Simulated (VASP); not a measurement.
# Si (I4_1/amd) in VASP: a series of runs, part 2 of 2

VASP 6.6.1.

## Step 3: Single point, r2SCAN

Contents of POSCAR:

```
Si
1.0
   -2.4688757916      2.4688757916      1.2508696668
    2.4688757916     -2.4688757916      1.2508696668
    2.4688757916      2.4688757916     -1.2508696668
Si
2
Direct
    0.2500000000      0.7500000000      0.5000000000
    0.5000000000      0.5000000000      0.0000000000
```

Contents of INCAR.step1:

```
SYSTEM = Si
ALGO = Normal
EDIFF = 1E-4
ENCUT = 520
GGA = PE
ISMEAR = 0
LASPH = .TRUE.
LCHARG = .FALSE.
LREAL = .FALSE.
LWAVE = .TRUE.
NBANDS = 11
NELM = 80
PREC = Accurate
SIGMA = 0.15
```

Contents of INCAR.step2:

```
SYSTEM = Si
ALGO = Normal
EDIFF = 1E-7
ENCUT = 520
ISIF = 2
ISMEAR = 0
ISTART = 1
LASPH = .TRUE.
LCHARG = .FALSE.
LMIXTAU = .TRUE.
LREAL = .FALSE.
LWAVE = .FALSE.
METAGGA = R2SCAN
NBANDS = 11
NELM = 80
PREC = Accurate
SIGMA = 0.15
```

Contents of KPOINTS:

```
k-points
0
G
  28 28 28
  0 0 0
```

Potentials or basis: VASP PAW PBE potentials, release 64 (Si).

The run is started by

```console
cat potpaw_PBE.64/Si/POTCAR > POTCAR
cp INCAR.step1 INCAR
mpirun -np 1 vasp_std > vasp.out
cp INCAR.step2 INCAR
mpirun -np 1 vasp_std > vasp.out
```

OUTCAR:

```text
SYSTEM = Si
   EDIFF = 1E-7
   ENCUT = 520
   ISIF = 2
   ISMEAR = 0
   ISTART = 1
   LASPH = .TRUE.
   LREAL = .FALSE.
   METAGGA = R2SCAN
   NELM = 80
   PREC = Accurate

 ion  position               nearest neighbor table
   1  0.250  0.750  0.500-   2 2.55   2 2.55   2 2.55   2 2.55   2 3.10   2 3.10   2 3.10   2 3.10

   2  0.500  0.500  0.000-   1 2.55   1 2.55   1 2.55   1 2.55   1 3.10   1 3.10   1 3.10   1 3.10

  LATTYP: Found a body centered tetragonal cell.
 ALAT       =     4.9377515832
 C/A-ratio  =     0.5066555681

  Lattice vectors:

 A1 = (  -2.4688757916,   2.4688757916,   1.2508696668)
 A2 = (   2.4688757916,  -2.4688757916,   1.2508696668)
 A3 = (   2.4688757916,   2.4688757916,  -1.2508696668)

Analysis of symmetry for initial positions (statically):
=====================================================================
 Subroutine PRICEL returns:
 Original cell was already a primitive cell.

 Routine SETGRP: Setting up the symmetry group for a
 body centered tetragonal supercell.

 Subroutine GETGRP returns: Found 16 space group operations
 (whereof  8 operations were pure point group operations)
 out of a pool of 16 trial point group operations.

The static configuration has the point symmetry D_2d.
 The point group associated with its full space group is D_4h.

Analysis of symmetry for dynamics (positions and initial velocities):
=====================================================================
 Subroutine PRICEL returns:
 Original cell was already a primitive cell.

 Routine SETGRP: Setting up the symmetry group for a
 body centered tetragonal supercell.

 Subroutine GETGRP returns: Found 16 space group operations
 (whereof  8 operations were pure point group operations)
 out of a pool of 16 trial point group operations.

The dynamic configuration has the point symmetry D_2d.
 The point group associated with its full space group is D_4h.

 Subroutine INISYM returns: Found 16 space group operations
 (whereof  8 operations are pure point group operations),
 and found     1 'primitive' translations

----------------------------------------------------------------------------------------

                                     Primitive cell

  volume of cell :      30.4979

  direct lattice vectors                    reciprocal lattice vectors
    -2.468875792  2.468875792  1.250869667     0.000000000  0.202521326  0.399721900
     2.468875792 -2.468875792  1.250869667     0.202521326  0.000000000  0.399721900
     2.468875792  2.468875792 -1.250869667     0.202521326  0.202521326  0.000000000

  length of vectors
     3.708823300  3.708823300  3.708823300     0.448098745  0.448098745  0.286408406

  position of ions in fractional coordinates (direct lattice)
     0.250000000  0.750000000  0.500000000
     0.500000000  0.500000000  0.000000000

  ion indices of the primitive-cell ions
   primitive index   ion index
                 1           1
                 2           2

----------------------------------------------------------------------------------------

 KPOINTS: k-points

Automatic generation of k-mesh.
 Grid dimensions read from file:
[... 27 lines left out ...]
  0.178571  0.000000 -0.000000      8.000000
[... 16 lines left out ...]
  0.285714  0.035714 -0.000000     16.000000
  0.321429  0.035714 -0.000000     16.000000
 [... further k-points ...]
   k-points           NKPTS =   1639   k-points in BZ     NKDIM =   1639   number of bands    NBANDS=     11
   number of dos      NEDOS =    301   number of ions     NIONS =      2
   total plane-waves  NPLWV =  21952
   dimension x,y,z NGX =    28 NGY =   28 NGZ =   28
   dimension x,y,z NGXF=    56 NGYF=   56 NGZF=   56
   ions per type =               2
   NGX,Y,Z   is equivalent  to a cutoff of  12.55, 12.55, 12.55 a.u.
   NGXF,Y,Z  is equivalent  to a cutoff of  25.10, 25.10, 25.10 a.u.
 SYSTEM =  Si
   PREC   = accura    normal or accurate (medium, high low for compatibility)
   ISTART =      1    job   : 0-new  1-cont  2-samecut
   ICHARG =      0    charge: 1-file 2-atom 10-const
   ISPIN  =      1    spin polarized calculation?
   LNONCOLLINEAR =      F non collinear calculations
   LSORBIT =      F    spin-orbit coupling
   LASPH  =      T    aspherical Exc in radial PAW
   ENCUT  =  520.0 eV  38.22 Ry    6.18 a.u.   6.90  6.90  6.90*2*pi/ulx,y,z
   NELM   =     80;   NELMIN=  2; NELMDL=  0     # of ELM steps
   EDIFF  = 0.1E-06   stopping-criterion for ELM
   LREAL  =      F    real-space projection
   EDIFFG = 0.1E-05   stopping-criterion for IOM
   NSW    =      0    number of steps for IOM
   IBRION =     -1    ionic relax: 0-MD 1-quasi-New 2-CG
   NFREE  =      0    steps in history (QN), initial steepest desc. (CG)
   ISIF   =      2    stress and relaxation
   ISYM   =      2    0-nonsym 1-usesym 2-fastsym
   POTIM  = 0.5000    time-step for ionic-motion
   TEBEG  =    0.0;   TEEND  =   0.0 temperature during run
   PSTRESS=    0.0 pullay stress
   NELECT =       8.0000    total number of electrons
   NUPDOWN=      -1.0000    fix difference up-down
   EMIN   =  10.00;   EMAX   =-10.00  energy-range for DOS
   EFERMI =   0.00;   METHOD = LEGACY
   ISMEAR =     0;   SIGMA  =   0.15  broadening in eV -4-tet -1-fermi 0-gaus
   EFERMI_NEDOS =   21; number of points for ismear=-14 and -15
   IALGO  =     38    algorithm
   IMIX   =      4    mixing-type and parameters
     AMIX     =   0.40;   BMIX     =  1.00
     AMIX_MAG =   1.60;   BMIX_MAG =  1.00
  volume/ion in A,a.u.               =      15.25       102.91
  Fermi-wavevector in a.u.,A,eV,Ry     =   1.047968  1.980372 14.942418  1.098237
  Thomas-Fermi vector in A             =   2.182870
   LORBIT       =      0    0 simple, 1 ext, 2 COOP (PROOUT), +10 PAW based schemes
   METAGGA = R2SCAN    functional components
   LHFCALC =     F    Hartree Fock is set to
   AEXX    =    0.0000 exact exchange contribution
   IVDW    =     0    specifies the selected vdW correction
   LEPSILON=     F    determine dielectric tensor
   LRPA    =     F    only Hartree local field effects (RPA)
 non-spin polarized calculation
 Gauss-broadening in eV      SIGMA  =   0.15
  energy-cutoff  :      520.00
  volume of cell :       30.50
 maximum number of plane-waves:       837
   NGX = 13   NGY = 13   NGZ = 13

 number of electron       8.0000001 magnetization

 Free energy of the ion-electron system (eV)
  ---------------------------------------------------
  ext. energy  EPLUGINS =         0.00000000
  ---------------------------------------------------
  free energy    TOTEN  =       -16.63205938 eV

  energy without entropy =      -16.62395279  energy(sigma->0) =      -16.62800609

 E-fermi :   9.1239     XC(G=0): -11.4841

 val. band max:        9.1209457450   @ k =  -0.0714  -0.2143   0.0357
 cond. band min:       9.1264260425   @ k =   0.4286   0.3214   0.1071
 fundamental gap:      0.0054802975
 Fermi energy:         9.1238705366

 k-point     1 :       0.0000    0.0000    0.0000
  band No.  band energies     occupation
      1      -5.3653      2.00000
      2       5.8147      2.00000
      3       5.9303      2.00000
      4       5.9303      2.00000
      5      10.7910      0.00000
      6      17.0563      0.00000
      7      17.6066      0.00000
      8      17.6066      0.00000
      9      19.4331      0.00000
     10      21.1271      0.00000
     11      21.6989      0.00000
[... 309 lines left out ...]
 k-point    24 :       0.3214    0.0357   -0.0000
  band No.  band energies     occupation
      1      -1.6293      2.00000
      2       5.4415      2.00000
      3       7.0462      2.00000
      4       7.1817      2.00000
      5       9.8478      0.00000
      6      12.6260      0.00000
      7      13.3634      0.00000
      8      14.5227      0.00000
      9      16.0242      0.00000
     10      16.8942      0.00000
     11      21.1452      0.00000

 [... further k-points ...]

------------------------ aborting loop because EDIFF is reached ----------------------------------------

  FORCE on cell =-STRESS in cart. coord.  units (eV):
  Direction    XX          YY          ZZ          XY          YZ          ZX
  --------------------------------------------------------------------------------------
  -------------------------------------------------------------------------------------
  Total       -0.6319936     -0.6319936      1.3114019      0.0000000     -0.0000000      0.0000000
  in kB      -33.2011211    -33.2011211     68.8931180      0.0000000     -0.0000000      0.0000000
  external PRESSURE =       0.8302919 kB  Pullay stress =       0.0000000 kB

 VOLUME and BASIS-vectors are now :
 -----------------------------------------------------------------------------
  energy-cutoff  :      520.00
  volume of cell :       30.50
      direct lattice vectors                 reciprocal lattice vectors
    -2.468875792  2.468875792  1.250869667     0.000000000  0.202521326  0.399721900
     2.468875792 -2.468875792  1.250869667     0.202521326  0.000000000  0.399721900
     2.468875792  2.468875792 -1.250869667     0.202521326  0.202521326  0.000000000

 POSITION                                       TOTAL-FORCE (eV/Angst)
 -----------------------------------------------------------------------------------
      2.46888      0.00000      0.62543        -0.000000     -0.000000     -0.000000
      0.00000      0.00000      1.25087         0.000000      0.000000      0.000000
 -----------------------------------------------------------------------------------
    total drift:                                0.000000      0.000000      0.000000

  FREE ENERGIE OF THE ION-ELECTRON SYSTEM (eV)
  ---------------------------------------------------
  free  energy   TOTEN  =       -16.6320593805 eV

  energy  without entropy=      -16.6239527901  energy(sigma->0) =      -16.62800609
```

OUTCAR.step1:

```text
SYSTEM = Si
   EDIFF = 1E-4
   ENCUT = 520
   GGA = PE
   ISMEAR = 0
   LASPH = .TRUE.
   LREAL = .FALSE.
[... 560 lines left out ...]
      2.46888      0.00000      0.62543        -0.000000      0.000000     -0.000000
      0.00000      0.00000      1.25087         0.000000     -0.000000      0.000000
 -----------------------------------------------------------------------------------
    total drift:                                0.000000      0.000000      0.000000

  FREE ENERGIE OF THE ION-ELECTRON SYSTEM (eV)
  ---------------------------------------------------
  free  energy   TOTEN  =       -10.2193980577 eV

  energy  without entropy=      -10.2107895435  energy(sigma->0) =      -10.21509380
```

OSZICAR.step1:

```text
N       E                     dE             d eps       ncg     rms          rms(c)
DAV:   1     0.460268281478E+01    0.46027E+01   -0.33344E+03 36074   0.605E+02
DAV:   2    -0.983408299192E+01   -0.14437E+02   -0.13864E+02 46783   0.807E+01
DAV:   3    -0.102266546869E+02   -0.39257E+00   -0.38943E+00 46785   0.109E+01
DAV:   4    -0.102283503138E+02   -0.16956E-02   -0.16954E-02 43460   0.888E-01
DAV:   5    -0.102283581700E+02   -0.78562E-05   -0.78570E-05 45322   0.556E-02    0.404E+00
DAV:   6    -0.102233093951E+02    0.50488E-02   -0.19459E-03 42005   0.254E-01    0.233E+00
DAV:   7    -0.102193762841E+02    0.39331E-02   -0.46530E-03 40459   0.405E-01    0.210E-01
DAV:   8    -0.102193980577E+02   -0.21774E-04   -0.10576E-04 30930   0.788E-02
   1 F= -.10219398E+02 E0= -.10215094E+02  d E =-.860851E-02
```

Run time: 34 min. Hardware: 1 thread of Intel Xeon Platinum 8488C (Sapphire Rapids), shared host; peak memory 0.51 GiB.

Results:

* Free energy: -16.6321 eV
* Pressure: 0.1 GPa
* Band gap on the k mesh: zero (band 4 reaches 10.85 eV, above the bottom of band 5 at 4.82 eV)

Stress tensor (GPa, compression positive):
```
-3.32  0.00  0.00
 0.00 -3.32  0.00
 0.00  0.00  6.89
```

Levels at points of the mesh, in eV from the Fermi level:
```
           k point  band 2  band 3  band 4  band 5  band 6  band 7
(0.00, 0.00, 0.00)   -3.31   -3.19   -3.19    1.67    7.93    8.48
(0.50, 0.00, 0.00)   -6.80   -2.58   -1.40   -1.24    1.52    4.74
(0.50, 0.50, 0.00)  -11.43   -0.30   -0.30    1.84    1.84   11.13
(0.50, 0.50, 0.50)   -9.28   -7.22   -7.22    8.24    8.24   12.41
```

Caveat: the PAW data sets were made with another functional, which shifts forces and pressure a little.

## Step 4: Single point, r2SCAN

Contents of POSCAR:

```
Si
1.0
   -2.4340982606      2.4340982606      1.2868689778
    2.4340982606     -2.4340982606      1.2868689778
    2.4340982606      2.4340982606     -1.2868689778
Si
2
Direct
    0.2500000000      0.7500000000      0.5000000000
    0.5000000000      0.5000000000      0.0000000000
```

Contents of INCAR.step1:

```
SYSTEM = Si
PREC = Accurate ; ENCUT = 520
ISMEAR = 0 ; SIGMA = 0.15
LREAL = .False. ; LASPH = .True.
NELM = 100 ; NBANDS = 11
GGA = PE ; ALGO = Normal
EDIFF = 1E-4 ; LWAVE = .True.
LCHARG = .False.
```

Contents of INCAR.step2:

```
SYSTEM = Si
PREC = Accurate ; ENCUT = 520
EDIFF = 1E-7 ; ISMEAR = 0
SIGMA = 0.15 ; LREAL = .False.
LASPH = .True. ; NELM = 100
ALGO = Normal ; ISIF = 2
LWAVE = .False. ; LCHARG = .True.
METAGGA = R2SCAN ; LMIXTAU = .True.
LELF = .True. ; LVHAR = .True.
NBANDS = 11 ; ISTART = 1
```

Contents of KPOINTS:

```
regular mesh
0
Gamma
  28 28 28
  0 0 0
```

The run is started by

```console
cat potpaw_PBE.64/Si/POTCAR > POTCAR
cp INCAR.step1 INCAR
mpirun -np 1 vasp_std > vasp.out
cp INCAR.step2 INCAR
mpirun -np 1 vasp_std > vasp.out
```

Run time: 58 min. Hardware: 1 thread of AMD EPYC 7R43 (Zen 3), shared host; peak memory 0.47 GiB.

The run converged. Its results:

- Free energy: -16.6730 eV
- Pressure: -0.3 GPa
- Band gap on the k mesh: zero (band 4 reaches 11.22 eV, above the bottom of band 5 at 4.70 eV)

Stress tensor (GPa, compression positive):
```
-2.01  0.00  0.00
 0.00 -2.01  0.00
 0.00  0.00  2.97
```

Levels at points of the mesh, in eV from the Fermi level:
```
           k point  band 2  band 3  band 4  band 5  band 6  band 7
(0.00, 0.00, 0.00)   -2.95   -2.95   -2.66    1.79    8.05    9.00
(0.50, 0.00, 0.00)   -6.95   -2.45   -1.55   -1.48    1.42    4.77
(0.50, 0.50, 0.00)  -11.32   -0.01   -0.01    2.33    2.33   10.00
(0.50, 0.50, 0.50)   -9.00   -7.16   -7.16    7.23    7.23   13.16
```

Caveat: the PAW data sets were made with another functional, which shifts forces and pressure a little.

## Step 5: Overview

| cell | gap on the mesh (eV) | pressure (GPa) |
| --- | --- | --- |
| a = 3.776 Å, angles 95.7, 95.7, 143.4°, 2 atoms | none | 2.7 |
| a = 3.709 Å, angles 96.5, 96.5, 140.6°, 2 atoms | none | 0.1 |
| a = 3.675 Å, angles 97.0, 97.0, 139.0°, 2 atoms | none | -0.3 |

Alike in all rows: task single point; level r2SCAN; potentials or basis VASP PAW PBE potentials, release 64 (Si); no spin polarisation; k mesh 28 × 28 × 28; cutoff (eV) 520; smearing gaussian 0.15 eV.

Caveats: the PAW data sets were made with another functional, which shifts forces and pressure a little.

Total energies depend on the potentials used, so only differences within one code and one set of settings carry meaning.
